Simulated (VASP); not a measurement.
# A VASP study of Si3N4 (LDA): structure first, properties next, part 3 of 7

Wanted: the relaxed cell of Si3N4 and its properties. The start is a cell from a database of measured crystal structures.

VASP 6.6.1; LDA; plane waves and PAW (Si, N).

So far, gap on the k-mesh (eV): step 2 (relaxing cell and atoms (LDA)) 4.23. The relaxed cell has a = 7.577, c = 2.893 Å (conventional setting).

### 5. Band structure (LDA)

The mesh alone shows little of the dispersion and can miss band extrema, so KPOINTS_OPT adds a path through the symmetry points after the self-consistent cycle.

Contents of INCAR:

```
SYSTEM = Si3N4
PREC = Accurate
ENCUT = 520
EDIFF = 1E-06
NELM = 100
ISMEAR = 0
SIGMA = 0.05
LREAL = .FALSE.
ALGO = Normal
GGA = CA
NBANDS = 64
LORBIT = 11
LWAVE = .FALSE.
LCHARG = .FALSE.
KPAR = 8
```

Contents of POSCAR:

```
Si3N4
1.0
    7.5771658243      0.0000000015      0.0000000000
   -3.7885829134      6.5620180918      0.0000000000
    0.0000000000      0.0000000000      2.8929258871
Si N
6 8
Direct
    0.7674982124      0.1739084410      0.2500000000
    0.5935897713      0.7674982124      0.7500000000
    0.8260915590      0.5935897713      0.2500000000
    0.2325017876      0.8260915590      0.7500000000
    0.4064102287      0.2325017876      0.2500000000
    0.1739084410      0.4064102287      0.7500000000
    0.0295514522      0.3302420085      0.2500000000
    0.6993094437      0.0295514522      0.7500000000
    0.6697579915      0.6993094437      0.2500000000
    0.9704485478      0.6697579915      0.7500000000
    0.3006905563      0.9704485478      0.2500000000
    0.3302420085      0.3006905563      0.7500000000
    0.6666666667      0.3333333333      0.2500000000
    0.3333333333      0.6666666667      0.7500000000
```

Contents of KPOINTS:

```
Automatic mesh
0
Gamma
4 4 9
0 0 0
```

Contents of KPOINTS_OPT:

```
Line mode
12
Line-mode
Reciprocal
  0.00000000   0.00000000   0.00000000 GAMMA
  0.50000000   0.00000000   0.00000000 M

  0.50000000   0.00000000   0.00000000 M
  0.33333333   0.33333333   0.00000000 K

  0.33333333   0.33333333   0.00000000 K
  0.00000000   0.00000000   0.00000000 GAMMA

  0.00000000   0.00000000   0.00000000 GAMMA
  0.00000000   0.00000000   0.50000000 A

  0.00000000   0.00000000   0.50000000 A
  0.50000000   0.00000000   0.50000000 L

  0.50000000   0.00000000   0.50000000 L
  0.33333333   0.33333333   0.50000000 H

  0.33333333   0.33333333   0.50000000 H
  0.00000000   0.00000000   0.50000000 A

  0.50000000   0.00000000   0.50000000 L
  0.50000000   0.00000000   0.00000000 M

  0.33333333   0.33333333   0.00000000 K
  0.33333333   0.33333333   0.50000000 H
```

Potentials, in the order of the species: Si and N (LDA family, release 64).

Command:

```bash
$ mpirun -np 8 vasp_std
```

Output:

```text
[... set-up lines as in an earlier step ...]
 entering main loop
       N       E                     dE             d eps       ncg     rms          rms(c)
DAV:   1     0.206431804398E+03    0.20643E+03   -0.30169E+04  2560   0.928E+02
DAV:   2    -0.127697233324E+03   -0.33413E+03   -0.31729E+03  3176   0.211E+02
DAV:   3    -0.144772505191E+03   -0.17075E+02   -0.16916E+02  3208   0.456E+01
DAV:   4    -0.144912324357E+03   -0.13982E+00   -0.13971E+00  3088   0.462E+00
DAV:   5    -0.144914020360E+03   -0.16960E-02   -0.16959E-02  3160   0.486E-01    0.304E+01
DAV:   6    -0.127038025972E+03    0.17876E+02   -0.35038E+01  2856   0.223E+01    0.149E+01
DAV:   7    -0.126753438005E+03    0.28459E+00   -0.28296E+00  3120   0.542E+00    0.616E+00
DAV:   8    -0.126580109113E+03    0.17333E+00   -0.14290E-01  3008   0.147E+00    0.253E+00
DAV:   9    -0.126537777282E+03    0.42332E-01   -0.30300E-02  3216   0.730E-01    0.271E-01
DAV:  10    -0.126538183989E+03   -0.40671E-03   -0.21776E-03  3048   0.167E-01    0.162E-01
DAV:  11    -0.126538274266E+03   -0.90277E-04   -0.18663E-04  3000   0.546E-02    0.317E-02
DAV:  12    -0.126538271549E+03    0.27170E-05   -0.18268E-05  3288   0.152E-02    0.174E-02
DAV:  13    -0.126538272163E+03   -0.61406E-06   -0.32814E-06  3008   0.706E-03
   1 F= -.12653827E+03 E0= -.12653827E+03  d E =-.221405E-20
 Start KPOINTS_OPT (optional k-point list driver)
k-point batch [1-20\108]
       N       E                     dE             ncg
DAV:   1     0.643871842003E+04   -0.27120E+04     2560
DAV:   2    -0.572411674893E+00   -0.64393E+04     3200
DAV:   3    -0.358191500873E+03   -0.35762E+03     3208
DAV:   4    -0.361332132305E+03   -0.31406E+01     3184
DAV:   5    -0.361372577353E+03   -0.40445E-01     3224
DAV:   6    -0.361373449224E+03   -0.87187E-03     3264
DAV:   7    -0.361373473945E+03   -0.24721E-04     3232
DAV:   8    -0.361373474669E+03   -0.72385E-06     2528
[...]
k-point batch [101-108\108]
       N       E                     dE             ncg
DAV:   1     0.142660417964E+05   -0.13609E+05     1024
DAV:   2     0.118802019619E+05   -0.23858E+04     1248
DAV:   3     0.117559413869E+05   -0.12426E+03     1304
DAV:   4     0.117549181974E+05   -0.10232E+01     1256
DAV:   5     0.117549063690E+05   -0.11828E-01     1232
DAV:   6     0.117549061472E+05   -0.22182E-03     1280
DAV:   7     0.117549061419E+05   -0.52809E-05     1216
DAV:   8     0.117549061418E+05   -0.13468E-06     1016
```

Wall time 3.6 min (8 MPI ranks of AMD EPYC 7R43, shared host); peak memory 3 GiB.

Parts of OUTCAR (step 5):

```text
   k-points           NKPTS =     20   k-points in BZ     NKDIM =     20   number of bands    NBANDS=     64

   NELECT =      64.0000    total number of electrons

 E-fermi :   7.0492

 k-point     1 :       0.0000    0.0000    0.0000
  band No.  band energies     occupation
    ...
     28       5.4224      2.00000
     29       5.4224      2.00000
     30       6.2712      2.00000
     31       6.3727      2.00000
     32       6.5504      2.00000
     33      10.9606      0.00000
     34      11.4352      0.00000
     35      11.5986      0.00000
     36      11.5986      0.00000
     37      11.9335      0.00000
    ...

  Total        0.0420760      0.0420760     -0.0581813     -0.0000000      0.0000000      0.0000000
  in kB        0.4686659      0.4686659     -0.6480559     -0.0000001      0.0000000      0.0000000
  external PRESSURE =       0.0964253 kB  Pullay stress =       0.0000000 kB

 POSITION                                       TOTAL-FORCE (eV/Angst)
 -----------------------------------------------------------------------------------
      5.15659      1.14119      0.72323         0.005547     -0.007629     -0.000000
      1.59000      5.03634      2.16969         0.009381      0.000990     -0.000000
      4.01057      3.89515      0.72323         0.003833      0.008619     -0.000000
     -1.36801      5.42083      2.16969        -0.005547      0.007629     -0.000000
      2.19859      1.52568      0.72323        -0.009381     -0.000990     -0.000000
     -0.22199      2.66687      2.16969        -0.003833     -0.008619     -0.000000
     -1.02723      2.16705      0.72323         0.001502     -0.008030     -0.000000
      5.18683      0.19392      2.16969         0.007705     -0.002715     -0.000000
      2.42548      4.58888      0.72323         0.006204      0.005316      0.000000
      4.81582      4.39496      2.16969        -0.001502      0.008030     -0.000000
     -1.39824      6.36810      0.72323        -0.007705      0.002715      0.000000
      1.36311      1.97314      2.16969        -0.006204     -0.005316     -0.000000
      3.78858      2.18734      0.72323        -0.000000      0.000000      0.000000
     -0.00000      4.37468      2.16969        -0.000000      0.000000      0.000000
 -----------------------------------------------------------------------------------
    total drift:                                0.000000     -0.000000      0.000000

  FREE ENERGIE OF THE ION-ELECTRON SYSTEM (eV)
  ---------------------------------------------------
  free  energy   TOTEN  =      -126.5382721632 eV

  energy  without entropy=     -126.5382721632  energy(sigma->0) =     -126.53827216

[... 9 parts as in an earlier step ...]

[... 7 further parts left out ...]
```

Numbers from this step:

```yaml
bands: 64
fermi_energy: 7.049 eV
pressure: 0.009643 GPa
least_gap_on_mesh_and_path: 4.200 eV
least_direct_gap_on_mesh_and_path: 4.410 eV
valence_top_at_k: 0, 0, 0.1818
```

Electronic bands along the path, in eV, zero at the valence-band top; v1 is the highest filled band, c1 the lowest empty one:

| point | v4 | v3 | v2 | v1 | c1 | c2 | c3 | c4 |
| --- | --- | --- | --- | --- | --- | --- | --- | --- |
| Γ | -1.34 | -0.49 | -0.39 | -0.21 | 4.20 | 4.67 | 4.84 | 4.84 |
| 0.45 of the way | -1.38 | -0.54 | -0.44 | -0.23 | 4.32 | 4.71 | 4.86 | 4.91 |
| M | -1.40 | -0.80 | -0.35 | -0.27 | 4.54 | 4.63 | 4.77 | 5.23 |
| 0.55 of the way | -1.38 | -0.93 | -0.34 | -0.28 | 4.60 | 4.68 | 4.77 | 5.32 |
| K | -1.17 | -1.17 | -0.30 | -0.30 | 4.62 | 4.76 | 4.76 | 5.49 |
| 0.55 of the way | -1.44 | -0.59 | -0.43 | -0.23 | 4.36 | 4.75 | 4.77 | 4.99 |
| Γ | -1.34 | -0.49 | -0.39 | -0.21 | 4.20 | 4.67 | 4.84 | 4.84 |
| 0.55 of the way | -1.74 | -1.40 | -1.40 | -0.13 | 5.40 | 5.40 | 6.45 | 6.45 |
| A | -1.67 | -1.67 | -1.41 | -1.41 | 4.56 | 4.56 | 4.56 | 4.56 |
| 0.55 of the way | -1.61 | -1.61 | -1.19 | -1.19 | 4.62 | 4.62 | 5.06 | 5.06 |
| L | -1.55 | -1.55 | -1.09 | -1.09 | 4.67 | 4.67 | 5.71 | 5.71 |
| 0.45 of the way | -1.51 | -1.51 | -1.12 | -1.12 | 4.76 | 4.76 | 5.73 | 5.73 |
| H | -1.45 | -1.45 | -1.16 | -1.16 | 4.91 | 4.91 | 5.66 | 5.66 |
| 0.45 of the way | -1.58 | -1.58 | -1.17 | -1.17 | 4.67 | 4.67 | 5.18 | 5.18 |
| A | -1.67 | -1.67 | -1.41 | -1.41 | 4.56 | 4.56 | 4.56 | 4.56 |
| jump to L | -1.55 | -1.55 | -1.09 | -1.09 | 4.67 | 4.67 | 5.71 | 5.71 |
| 0.45 of the way | -1.59 | -1.38 | -1.00 | -0.67 | 5.07 | 5.23 | 5.95 | 5.99 |
| M | -1.40 | -0.80 | -0.35 | -0.27 | 4.54 | 4.63 | 4.77 | 5.23 |
| jump to K | -1.17 | -1.17 | -0.30 | -0.30 | 4.62 | 4.76 | 4.76 | 5.49 |
| 0.45 of the way | -1.60 | -1.37 | -0.87 | -0.87 | 5.15 | 5.70 | 5.70 | 6.22 |
| H | -1.45 | -1.45 | -1.16 | -1.16 | 4.91 | 4.91 | 5.66 | 5.66 |

Of the projections kept (Si, N), the largest for each band there; the rest of the weight can lie on other orbitals:

| point | v4 | v3 | v2 | v1 | c1 | c2 | c3 | c4 |
| --- | --- | --- | --- | --- | --- | --- | --- | --- |
| Γ | N 0.96 | N 0.96 | N 0.97 | N 0.99 | Si 0.85 | N 0.76 | Si 0.67 | Si 0.67 |
| M | N 0.92 | N 0.98 | N 0.98 | N 0.99 | Si 0.68 | Si 0.72 | Si 0.80 | Si 0.61 |
| K | N 0.97 | N 0.97 | N 0.98 | N 0.98 | Si 0.65 | Si 0.73 | Si 0.73 | Si 0.70 |
| Γ | N 0.96 | N 0.96 | N 0.97 | N 0.99 | Si 0.85 | N 0.76 | Si 0.67 | Si 0.67 |
| A | N 0.96 | N 0.96 | N 0.95 | N 0.95 | Si 0.66 | Si 0.66 | Si 0.66 | Si 0.66 |
| L | N 0.96 | N 0.96 | N 0.97 | N 0.97 | Si 0.64 | Si 0.64 | Si 0.57 | Si 0.57 |

The path lowers the gap by 0.03 eV against the mesh alone, so a band edge lies off the mesh.

The path shows an indirect gap of 4.20 eV (valence top between Γ and A, conduction bottom at Γ). The least direct gap is 4.41 eV.

### 6. Total and projected DOS (LDA)

A density of states needs more k-points than a total energy; ISMEAR = -5 takes tetrahedra, and LORBIT projects the states on the PAW spheres. The mesh is finer than in the run before.

Changes to INCAR since step 5:

```diff
@@ -5,3 +5,3 @@
 NELM = 100
-ISMEAR = 0
+ISMEAR = -5
 SIGMA = 0.05
@@ -15 +15,2 @@
 KPAR = 8
+NEDOS = 2001
```

POSCAR is that of step 5.

Contents of KPOINTS:

```
Automatic mesh
0
Gamma
6 6 14
0 0 0
```

Command:

```bash
$ mpirun -np 8 vasp_std
```

Output:

```text
[... set-up lines as in an earlier step ...]
 entering main loop
       N       E                     dE             d eps       ncg     rms          rms(c)
DAV:   1     0.203518652456E+03    0.20352E+03   -0.30181E+04  8192   0.927E+02
DAV:   2    -0.128149264264E+03   -0.33167E+03   -0.31419E+03 10160   0.211E+02
DAV:   3    -0.144776832584E+03   -0.16628E+02   -0.16477E+02 10224   0.449E+01
DAV:   4    -0.144912367322E+03   -0.13553E+00   -0.13544E+00  9896   0.454E+00
DAV:   5    -0.144914021729E+03   -0.16544E-02   -0.16543E-02 10008   0.479E-01    0.304E+01
DAV:   6    -0.127039237578E+03    0.17875E+02   -0.35033E+01  9152   0.223E+01    0.149E+01
DAV:   7    -0.126753394698E+03    0.28584E+00   -0.28140E+00 10032   0.541E+00    0.616E+00
DAV:   8    -0.126580073411E+03    0.17332E+00   -0.14249E-01  9680   0.147E+00    0.253E+00
DAV:   9    -0.126537817250E+03    0.42256E-01   -0.30219E-02 10288   0.729E-01    0.271E-01
DAV:  10    -0.126538221303E+03   -0.40405E-03   -0.21731E-03  9832   0.167E-01    0.163E-01
DAV:  11    -0.126538312564E+03   -0.91261E-04   -0.18741E-04  9488   0.548E-02    0.320E-02
DAV:  12    -0.126538310011E+03    0.25532E-05   -0.18559E-05 10504   0.153E-02    0.175E-02
DAV:  13    -0.126538310630E+03   -0.61867E-06   -0.32181E-06  9488   0.704E-03
   1 F= -.12653831E+03 E0= -.12653831E+03  d E =0.000000E+00
```

Run time: 2.5 min. Hardware: 8 MPI ranks; peak memory 3.8 GiB; 20 min of CPU time.

OUTCAR, selected parts (step 6):

```text
   k-points           NKPTS =     64   k-points in BZ     NKDIM =     64   number of bands    NBANDS=     64

   NELECT =      64.0000    total number of electrons

 E-fermi :   6.7658

 k-point     1 :       0.0000    0.0000    0.0000
  band No.  band energies     occupation
    ...
     28       5.4224      2.00000
     29       5.4224      2.00000
     30       6.2712      2.00000
     31       6.3726      2.00000
     32       6.5504      2.00000
     33      10.9606      0.00000
     34      11.4352      0.00000
     35      11.5986      0.00000
     36      11.5986      0.00000
     37      11.9335      0.00000
    ...

  Total        0.0424386      0.0424386     -0.0581273      0.0000000      0.0000000      0.0000000
  in kB        0.4727044      0.4727044     -0.6474544      0.0000000      0.0000000      0.0000000
  external PRESSURE =       0.0993181 kB  Pullay stress =       0.0000000 kB

 POSITION                                       TOTAL-FORCE (eV/Angst)
 -----------------------------------------------------------------------------------
      5.15659      1.14119      0.72323         0.005554     -0.007611      0.000000
      1.59000      5.03634      2.16969         0.009368      0.001005      0.000000
      4.01057      3.89515      0.72323         0.003814      0.008616      0.000000
     -1.36801      5.42083      2.16969        -0.005554      0.007611      0.000000
      2.19859      1.52568      0.72323        -0.009368     -0.001005      0.000000
     -0.22199      2.66687      2.16969        -0.003814     -0.008616      0.000000
     -1.02723      2.16705      0.72323         0.001476     -0.008041      0.000000
      5.18683      0.19392      2.16969         0.007702     -0.002742      0.000000
      2.42548      4.58888      0.72323         0.006226      0.005299      0.000000
      4.81582      4.39496      2.16969        -0.001476      0.008041     -0.000000
     -1.39824      6.36810      0.72323        -0.007702      0.002742     -0.000000
      1.36311      1.97314      2.16969        -0.006226     -0.005299      0.000000
      3.78858      2.18734      0.72323         0.000000     -0.000000      0.000000
     -0.00000      4.37468      2.16969         0.000000      0.000000     -0.000000
 -----------------------------------------------------------------------------------
    total drift:                                0.000000     -0.000000      0.000000

  FREE ENERGIE OF THE ION-ELECTRON SYSTEM (eV)
  ---------------------------------------------------
  free  energy   TOTEN  =      -126.5383106299 eV

  energy  without entropy=     -126.5383106299  energy(sigma->0) =     -126.53831063

[... 8 parts as in an earlier step ...]

[... 8 further parts left out ...]
```

Numbers from this step:

```yaml
irreducible_k_points: 64
fermi_energy: 6.766 eV
pressure: 0.009932 GPa
valence_top_at_k: 0, 0, 0.1429
gap_on_the_k_mesh: 4.204 eV
```

The density of states has structure finer than the step of the table below, so its rows give means over 0.5 eV, whole bins alone (the curve runs from -12.0 to 6.16 eV). Peaks (eV: height): total -4.66: 11.2, -1.89: 9.06, -1.70: 10.6, -1.33: 11.4; N p -4.66: 5.15, -1.89: 4.65, -1.70: 5.68, -1.33: 6.27; Si p -5.12: 1.66, -4.66: 1.83, -4.38: 1.21, 5.23: 1.22; N s -8.63: 0.340, -7.89: 0.290, 4.86: 0.369, 5.69: 0.449; Si s -9.28: 1.60, -9.10: 1.49, -8.63: 1.44, -7.89: 0.840.

States under -12.0 eV and over 6.2 eV are left out. Table of density of states by energy, zero at the valence-band top; means over each step; values in states/eV/cell:

| energy (eV) | total | N p | Si p | N s | Si s |
| --- | --- | --- | --- | --- | --- |
| -10.5 | 0 | 0 | 0 | 0 | 0 |
| -10.0 | 0.0924 | 0.0276 | 0.00490 | 0.00158 | 0.0268 |
| -9.5 | 1.84 | 0.558 | 0.0950 | 0.0331 | 0.535 |
| -9.0 | 4.37 | 1.35 | 0.213 | 0.111 | 1.28 |
| -8.5 | 4.10 | 1.29 | 0.303 | 0.221 | 0.944 |
| -8.0 | 4.22 | 1.38 | 0.433 | 0.238 | 0.729 |
| -7.5 | 2.66 | 0.907 | 0.341 | 0.136 | 0.346 |
| -7.0 | 4.39 | 1.56 | 0.652 | 0.197 | 0.379 |
| -6.5 | 4.04 | 1.52 | 0.686 | 0.112 | 0.215 |
| -6.0 | 5.57 | 2.20 | 0.922 | 0.129 | 0.228 |
| -5.5 | 5.51 | 2.31 | 0.952 | 0.0986 | 0.141 |
| -5.0 | 8.49 | 3.76 | 1.44 | 0.139 | 0.158 |
| -4.5 | 7.66 | 3.59 | 1.25 | 0.106 | 0.119 |
| -4.0 | 5.03 | 2.50 | 0.795 | 0.0633 | 0.0602 |
| -3.5 | 6.05 | 3.17 | 0.801 | 0.0463 | 0.0349 |
| -3.0 | 5.58 | 2.78 | 0.421 | 0.0663 | 0.0337 |
| -2.5 | 1.88 | 0.925 | 0.0722 | 0.0394 | 0.0117 |
| -2.0 | 6.61 | 3.35 | 0.160 | 0.0851 | 0.0367 |
| -1.5 | 9.06 | 4.93 | 0.152 | 0.0601 | 0.0588 |
| -1.0 | 4.72 | 2.67 | 0.0720 | 0.0282 | 0.0124 |
| -0.5 | 3.49 | 2.07 | 0.0372 | 0.00998 | 0.00402 |
| 0.0 | 0.587 | 0.363 | 0.00365 | 8.0e-4 | 5.4e-4 |
| 0.5 | 0 | 0 | 0 | 0 | 0 |
| 1.0 | 0 | 0 | 0 | 0 | 0 |
| 1.5 | 0 | 0 | 0 | 0 | 0 |
| 2.0 | 0 | 0 | 0 | 0 | 0 |
| 2.5 | 0 | 0 | 0 | 0 | 0 |
| 3.0 | 0 | 0 | 0 | 0 | 0 |
| 3.5 | 0 | 0 | 0 | 0 | 0 |
| 4.0 | 0.00449 | 6.1e-5 | 5.8e-4 | 2.0e-4 | 6.3e-4 |
| 4.5 | 1.72 | 0.0729 | 0.222 | 0.111 | 0.172 |
| 5.0 | 5.42 | 0.317 | 0.788 | 0.337 | 0.419 |
| 5.5 | 6.50 | 0.508 | 0.991 | 0.393 | 0.359 |

The gap on this mesh is 4.20 eV. In the top eV of the valence band the largest shares in the PAW spheres are N p 59 %. The rest lies in smaller channels or between the spheres.

[end of part 3 of 7]

[Lines on the potential files, build, host, timing and source positions are cut from VASP's logs without a mark.]

[Logs are printed without paths, hosts, clocks, repeated set-up lines and the standing remarks that a program may print on its own settings, such as how far it seeks lower states.]

[Hosts, paths, dates, database ids (printed as entryN), source tags and the programs' standing remarks are cut or masked in the printed files.]

[A measured line is paired with the nearest computed mode of its activity, which favours agreement.]

[In band tables of VASP the shares of atoms and orbitals are scaled to a sum of 1 inside the atoms' spheres.]
